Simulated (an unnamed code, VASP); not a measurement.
# ZrSe2: VASP beside the unnamed code

Aim: how closely do two programs agree when they are given the same cell, functional and k mesh? The cell is taken from a series of runs on this material, whose earlier steps may have relaxed, scaled, displaced or heated it; both programs get it as it stands.

Program: the unnamed code. Level of theory: plane waves, with VASP 6.6.1 beside it; PBE. Results are calculated unless marked as measured.

**1. The structure**

Symmetry: P-3m1, No. 164, trigonal system. Conventional cell: a = 3.766 Å, b = 3.766 Å, c = 6.150 Å, α = 90.00°, β = 90.00°, γ = 120.00°. Nearest to Zr lie 6 Se at 2.69 Å. Nearest to Se lie 3 Zr at 2.69 Å. Farther neighbours and most contacts between anions are not listed.

Coordinates:

```cif
data_structure
_symmetry_space_group_name_H-M 'P-3m1'
_symmetry_Int_Tables_number 164
_cell_length_a 3.7660
_cell_length_b 3.7660
_cell_length_c 6.1500
_cell_angle_alpha 90.000
_cell_angle_beta 90.000
_cell_angle_gamma 120.000
_cell_volume 75.54
loop_
_atom_site_label
_atom_site_type_symbol
_atom_site_symmetry_multiplicity
_atom_site_Wyckoff_symbol
_atom_site_fract_x
_atom_site_fract_y
_atom_site_fract_z
_atom_site_occupancy
Zr1 Zr 1 a 0.00000 0.00000 0.00000 1
Se1 Se 2 d 0.66667 0.33333 0.74195 1
```

**2. The unnamed code: dielectric response, PBE**

The unnamed code runs on its PAW soft_1 files.

The response to a field tests empty states and converges slowly with the mesh.

Input file input.yaml:

```yaml
crystal:
  lattice:
    - [3.766, 0.0, 0.0]
    - [-1.883, 3.261452, 0.0]
    - [0.0, 0.0, 6.15]
  atoms:
    - { symbol: Zr, position: [0.0, 0.0, 0.0] }
    - { symbol: Se, position: [0.6666666667, 0.3333333333, 0.7419461872] }
    - { symbol: Se, position: [0.3333333333, 0.6666666667, 0.2580538128] }
kpoints:
  mp_grid: { grid: [6, 6, 4] }
hamiltonian:
  xc: pbe
  pseudopotentials: { kind: paw, paw: { folder: soft_1 } }
scf:
  occupations: { method: fixed }
dielectric: {}
```

On the command line:

```bash
> dft run input.yaml --threads 3 --pin off --max-ram 92160MiB --backend cuda --events-out ev --progress --plain --runs-dir out --devices 1 --max-vram 13GiB
```

Numbers of over 12 decimals in the logs are rounded to 6 here.

The program printed:

```text
GPUs: using 1 of 1 available (devices: 1).
Engine: dft, x86_64-unknown-linux-gnu
Pseudopotentials: kind: paw
Pseudopotential: Zr, paw, valence charge 12, recommended cutoff 420 eV (normal), soft_1/Zr.paw
Pseudopotential: Se, paw, valence charge 16, recommended cutoff 420 eV (normal), soft_1/Se.paw
Functional definition: PBE
  parameter kappa = 0.804
  parameter beta = 0.066725
  exchange = pbe_x(kappa = kappa, mu = beta*pi^2/3)
  correlation = pbe_c(beta = beta)
device memory: the entry about to start is reckoned to put 1.6 GiB on a device that reports 44.4 GiB free (of which the cap on the GPU budget leaves the run 13.0 GiB)
GPU FFT provider: cuFFT
GPU libraries: cuBLAS 13.8.2, cuFFT 12.4.0, cuSOLVER 12.3.4
Crystal: 3 atoms, lattice volume = 75.538 Å³
Basis set: ecut = 420 eV, 1473 PW (Γ), exchange–correlation on 54×54×90 points (8 copies of the dense FFT grid, shifted against one another)
Bands: 27, of which v1, the nominal top of the filled ones, is band 22 counted from 1 (21 counted from 0)
Symmetry: 12 space group operations
k-points: 47 of 144 (irreducible under 2 space group operations, time reversal used)
Non-local potential: Zr, projectors of the file, l = 0: 3, l = 1: 2, l = 2: 2, l = 3: 1
Non-local potential: Se, projectors of the file, l = 0: 2, l = 1: 2, l = 2: 3, l = 3: 1
PAW form: soft (Blöchl's): semilocal exchange-correlation on the pseudo side does not see the compensation charge
PAW one-centre angular grid: Zr, 590 points (default); XC on 64 Gauss nodes
PAW one-centre angular grid: Se, 590 points (default); XC on 64 Gauss nodes
Initial density: superposition of atomic densities (chi_scale 0.1, normalization cell, long waves kept (reshape's long-wave potential 0.07 eV rms))
Initial wavefunctions: pseudopotential atomic-orbital guess
GPU buffer pool allocated for 32805 grid points (all kernels)
GPU transforms: local potential and band sums: pruned to the plane-wave sphere, on 25×25×45
Functional: x = pbe(κ = 0.804, μ = 0.219515), c = pbe(β = 0.066725)
SCF iter   1: F=—  HF=-15129.164941 eV  |F-HF|=—  |Δ(HF+E_count)|=         —  Δρ=8.52e-2  dr2=2.20e1  ethr=3.10e-3  ⟨swp⟩=4.4  Hψ=4568  notcnv=0  defer=106
preconditioner: auto → Resta (q_TF=auto, 2.493 Å⁻¹)  ε∞=7.1  [insulator: Δε(μ)=0.000 eV  Ē_g=6.896 eV  n_scr=22 (ndim 8)  ℏωp=17.1 eV  f_vac=0.019  ε∞_Penn≈7.1]
SCF iter   2: F=—  HF=-15126.385686 eV  |F-HF|=—  |Δ(HF+E_count)|=    2.78e0  Δρ=3.13e-2  dr2=9.66e-1  ethr=3.10e-3  ⟨swp⟩=3.3  Hψ=2998  notcnv=0  defer=127
SCF iter   3: F=—  HF=-15126.141355 eV  |F-HF|=—  |Δ(HF+E_count)|=   2.44e-1  Δρ=1.77e-2  dr2=3.44e-1  ethr=2.19e-3  ⟨swp⟩=2.8  Hψ=2503  notcnv=0  defer=131
SCF iter   4: F=—  HF=-15126.066287 eV  |F-HF|=—  |Δ(HF+E_count)|=   7.51e-2  Δρ=3.71e-3  dr2=3.13e-2  ethr=7.81e-4  ⟨swp⟩=2.0  Hψ=1688  notcnv=0  defer=122
SCF iter   5: F=—  HF=-15126.059576 eV  |F-HF|=—  |Δ(HF+E_count)|=   6.71e-3  Δρ=2.22e-3  dr2=8.56e-3  ethr=7.11e-5  ⟨swp⟩=2.0  Hψ=2304  notcnv=0  defer=138
SCF iter   6: F=—  HF=-15126.060431 eV  |F-HF|=—  |Δ(HF+E_count)|=   8.55e-4  Δρ=7.29e-4  dr2=6.23e-4  ethr=1.95e-5  ⟨swp⟩=2.1  Hψ=1607  notcnv=0  defer=139
SCF iter   7: F=—  HF=-15126.060677 eV  |F-HF|=—  |Δ(HF+E_count)|=   2.46e-4  Δρ=1.45e-4  dr2=3.49e-5  ethr=1.42e-6  ⟨swp⟩=2.0  Hψ=1695  notcnv=0  defer=134
SCF iter   8: F=—  HF=-15126.060715 eV  |F-HF|=—  |Δ(HF+E_count)|=   3.80e-5  Δρ=5.75e-5  dr2=3.77e-6  ethr=7.94e-8  ⟨swp⟩=2.0  Hψ=1551  notcnv=0  defer=48
SCF iter   9: F=—  HF=-15126.060729 eV  |F-HF|=—  |Δ(HF+E_count)|=   1.40e-5  Δρ=1.77e-5  dr2=2.75e-7  ethr=8.56e-9  ⟨swp⟩=2.0  Hψ=1673  notcnv=0  defer=49
SCF iter  10: F=—  HF=-15126.060730 eV  |F-HF|=—  |Δ(HF+E_count)|=   2.06e-7  Δρ=6.19e-6  dr2=5.18e-8  ethr=6.24e-10  ⟨swp⟩=2.0  Hψ=1789  notcnv=0  defer=49
SCF iter  11: F=—  HF=-15126.060730 eV  |F-HF|=—  |Δ(HF+E_count)|=   1.70e-8  Δρ=1.13e-6  dr2=7.90e-10  ethr=1.18e-10  ⟨swp⟩=2.0  Hψ=1802  notcnv=0  defer=49
SCF iter  12: F=-15126.060730 eV  HF=-15126.060730 eV  |F-HF|=3.27e-11  |Δ(HF+E_count)|=  6.29e-10  Δρ=2.12e-7  dr2=3.19e-11  ethr=1.00e-12  ⟨swp⟩=9.2  Hψ=5104  notcnv=0
SCF 1 converged in 12 iterations: F = -15126.060730 eV  dr2 = 3.19e-11
  greatest PAW one-centre occupation: 1.000 electrons in one spin orbital (limit 2), on the Se atom at site 2 (counted from 0), in its partial waves of l = 2
the response reads at least the filled bands of the reference SCF and the lowest empty band at each k-point, and that SCF's band table does not vouch for those bands. The notice of the band table in this run's record says why
device memory: the entry about to start is reckoned to put 0.4 GiB on a device that reports 39.6 GiB free (of which the cap on the GPU budget leaves the run 13.0 GiB)
NSCF: frozen V_eff on 1 k-points
device memory: the entry about to start is reckoned to put 0.4 GiB on a device that reports 39.6 GiB free (of which the cap on the GPU budget leaves the run 13.0 GiB)
NSCF: frozen V_eff on 1 k-points
[...]
NSCF: frozen V_eff on 1 k-points
device memory: the entry about to start is reckoned to put 0.4 GiB on a device that reports 37.5 GiB free (of which the cap on the GPU budget leaves the run 13.0 GiB)
NSCF: frozen V_eff on 1 k-points
[...]
device memory: the entry about to start is reckoned to put 0.4 GiB on a device that reports 35.1 GiB free (of which the cap on the GPU budget leaves the run 13.0 GiB)
NSCF: frozen V_eff on 1 k-points
device memory: the entry about to start is reckoned to put 0.4 GiB on a device that reports 34.5 GiB free (of which the cap on the GPU budget leaves the run 13.0 GiB)
NSCF: frozen V_eff on 1 k-points
device memory: the entry about to start is reckoned to put 0.4 GiB on a device that reports 34.5 GiB free (of which the cap on the GPU budget leaves the run 13.0 GiB)
NSCF: frozen V_eff on 1 k-points
device memory: the entry about to start is reckoned to put 0.1 GiB on a device that reports 36.6 GiB free (of which the cap on the GPU budget leaves the run 13.0 GiB)
device memory: the entry about to start is reckoned to put 1.0 GiB on a device that reports 34.5 GiB free (of which the cap on the GPU budget leaves the run 13.0 GiB)
DFPT response loops at Γ: preconditioner auto → Resta (q_TF=auto, 2.493 Å⁻¹)  ε∞=17.4 (no band partly filled); β = 1.00, the filter's whole step (`scf.mixing.beta` (0.50) is not read by the response loops at its default; to damp them type it under 1.00, their step now; it binds the ground state too); Broyden in place of MSR1
── the response to a field inside a basis, on 14×14×8 k-points: an SCF that follows is theirs, and a resumed run solves both again ──
device memory: the entry about to start is reckoned to put 0.6 GiB on a device that reports 28.4 GiB free (of which the cap on the GPU budget leaves the run 13.0 GiB)
GPU FFT provider: cuFFT
GPU libraries: cuBLAS 13.8.2, cuFFT 12.4.0, cuSOLVER 12.3.4
Bands: 23, of which v1, the nominal top of the filled ones, is band 22 counted from 1 (21 counted from 0)
k-points: 420 of 1568 (irreducible under 4 space group operations)
Initial density: handed on by an earlier stage of this run
Initial wavefunctions: pseudopotential atomic-orbital guess (no wavefunctions were taken with the density)
GPU buffer pool allocated for 32805 grid points (all kernels)
GPU transforms: band sums: pruned to the plane-wave sphere, on 25×25×45
Eigensolver: Dense (420 Hₖ)
SCF iter   1: F=—  HF=-15126.077296 eV  |F-HF|=—  |Δ(HF+E_count)|=         —  Δρ=7.47e-4  dr2=8.76e-4  ethr=1.00e-1
preconditioner: auto → Resta (q_TF=auto, 2.493 Å⁻¹)  ε∞=9.0  [insulator: Δε(μ)=0.300 eV  Ē_g=6.036 eV  n_scr=22 (ndim 8)  ℏωp=17.1 eV  f_vac=0.047  ε∞_Penn≈9.0]
SCF iter   2: F=—  HF=-15126.077131 eV  |F-HF|=—  |Δ(HF+E_count)|=   1.64e-4  Δρ=2.67e-4  dr2=5.56e-5  ethr=1.99e-6
SCF iter   3: F=—  HF=-15126.077122 eV  |F-HF|=—  |Δ(HF+E_count)|=   8.83e-6  Δρ=1.29e-4  dr2=1.26e-5  ethr=1.26e-7
SCF iter   4: F=—  HF=-15126.077122 eV  |F-HF|=—  |Δ(HF+E_count)|=   1.70e-7  Δρ=2.94e-5  dr2=6.33e-7  ethr=2.87e-8
SCF iter   5: F=-15126.077122 eV  HF=-15126.077122 eV  |F-HF|=4.26e-8  |Δ(HF+E_count)|=   9.34e-8  Δρ=1.06e-5  dr2=8.48e-8  ethr=1.44e-9
SCF 1 converged in 5 iterations: F = -15126.077122 eV  dr2 = 8.48e-8
device memory: the entry about to start is reckoned to put 0.1 GiB (of the 0.5 GiB reckoned in all, the device holds 0.4 GiB already) on a device that reports 42.4 GiB free (of which the cap on the GPU budget leaves the run 12.6 GiB)
device memory: the entry about to start is reckoned to put 3.7 GiB on a device that reports 38.3 GiB free (of which the cap on the GPU budget leaves the run 12.9 GiB)
DFPT response loops at Γ: preconditioner auto → Resta (q_TF=auto, 2.493 Å⁻¹)  ε∞=13.8 (no band partly filled); β = 1.00, the filter's whole step (`scf.mixing.beta` (0.50) is not read by the response loops at its default; to damp them type it under 1.00, their step now; it binds the ground state too); Broyden in place of MSR1
WARN: field response: inside a basis, on 14×14×8 points, no mesh in reach settles it: take ε∞, Z* and everything formed from them with what they may err, as stated (eps_inf_uncertainty, zstar_uncertainty_e), and compare with field_mesh: kpoints on a denser kpoints.mp_grid
SCF converged after 12 iterations
Free energy (F): -15126.060730 eV
Harris-Foulkes:  -15126.060730 eV  (|F-HF|=3.27e-11)
Internal energy: -15126.060730 eV  (E = F + TS)
E sigma→0 (E₀):  -15126.060730 eV
Fermi energy:    8.837190 eV
--- Per-component energies (eV) ---
  E_band       = -895.053785
  E_kinetic    = 537.580918
  E_local      = -6182.489046  (includes V_loc(G=0)·N_el)
  E_nonlocal   = -636.144271
  E_hartree    = 3110.334672
  E_xc         = -326.082570
  E_vxc        = -365.027787  (∫ρ·V_xc dr)
  E_paw        = -7223.317908  (= ΣΔE_a)
  E_vpaw       = -469.642198  (= ΣTr[D̂ρ^β])
  E_aug_tail   = -0.000795  (compensation charges beyond the density's cutoff)
  E_ewald      = -4405.941730
  E_smearing   = -0.000000  (= −TS)
  E_closure    = -0.000000  (closes the sum)
  Σ components = -15126.060730   (vs F -15126.060730, Δ=0.00e0)
--- Band table (eV; the first three rows and the last of 47) ---
  k-point 0: bands = [... 18 lower, 6.1827, 8.8047, 8.8047, 8.8372, 9.8655, 9.8655, 10.2249, 12.9710, ... 1 higher]
  k-point 1: bands = [... 18 lower, 6.2120, 7.7274, 8.6989, 8.6989, 9.8501, 9.8501, 10.5618, 13.1923, ... 1 higher]
  k-point 2: bands = [... 18 lower, 6.2428, 6.5615, 8.5971, 8.5971, 9.8340, 9.8340, 10.6771, 13.4271, ... 1 higher]
  k-point 46: bands = [... 18 lower, 6.1197, 6.3844, 6.5635, 7.0886, 10.1312, 10.9567, 11.5919, 12.8620, ... 1 higher]
--- Dielectric response (ions clamped): 3 representative field directions + reference, inside a basis on a mesh of 1568 k-points (Σ response iterations 18) ---
  ε∞ (high-frequency dielectric tensor):
       16.500890    -0.000000     0.000000
        0.000000    16.500890     0.000000
        0.000000     0.000000     8.218763
  Born effective charges Z* (e; rows j = field, columns β = displacement):
    site 0:
         7.56186    0.00000    0.00000
         0.00000    7.56186    0.00000
         0.00000    0.00000    2.04539
    site 1:
        -3.78093   -0.00000   -0.00000
        -0.00000   -3.78093   -0.00000
        -0.00000   -0.00000   -1.02269
    site 2:
        -3.78093   -0.00000   -0.00000
        -0.00000   -3.78093   -0.00000
        -0.00000   -0.00000   -1.02269
  Z* charge neutrality: 5.452e-3 e pre-enforcement
  solved inside a basis spanned on kpoints, on 14×14×8 k-points, which do not settle them: ε∞ is read to err by 1.3e-1, Z* by 9.3e-2 e (field_mesh: kpoints solves on kpoints); Z* is corrected for what the basis lacks
```

Run time: 2.1 min. Hardware: 1 × NVIDIA H100 80GB HBM3 (shared by up to 6 runs) with 3 threads of AMD EPYC 7R13 (Zen 3), shared host; peak memory 4.6 GiB.

Reading the cycles: dr2 is the Hartree energy of the density residual (eV), the measure of convergence; HF is the Harris–Foulkes estimate of the energy, which meets the free energy F at convergence.

[end of part 1 of 2]

[Lines on the potential files, build, host, timing and source positions are cut from VASP's logs without a mark.]

[Logs are printed without paths, hosts, clocks, repeated set-up lines and the standing remarks that a program may print on its own settings, such as how far it seeks lower states.]

[Hosts, paths, dates, database ids (printed as entryN), source tags and the programs' standing remarks are cut or masked in the printed files.]

[VASP runs that did not converge can be left out without a line of their own.]
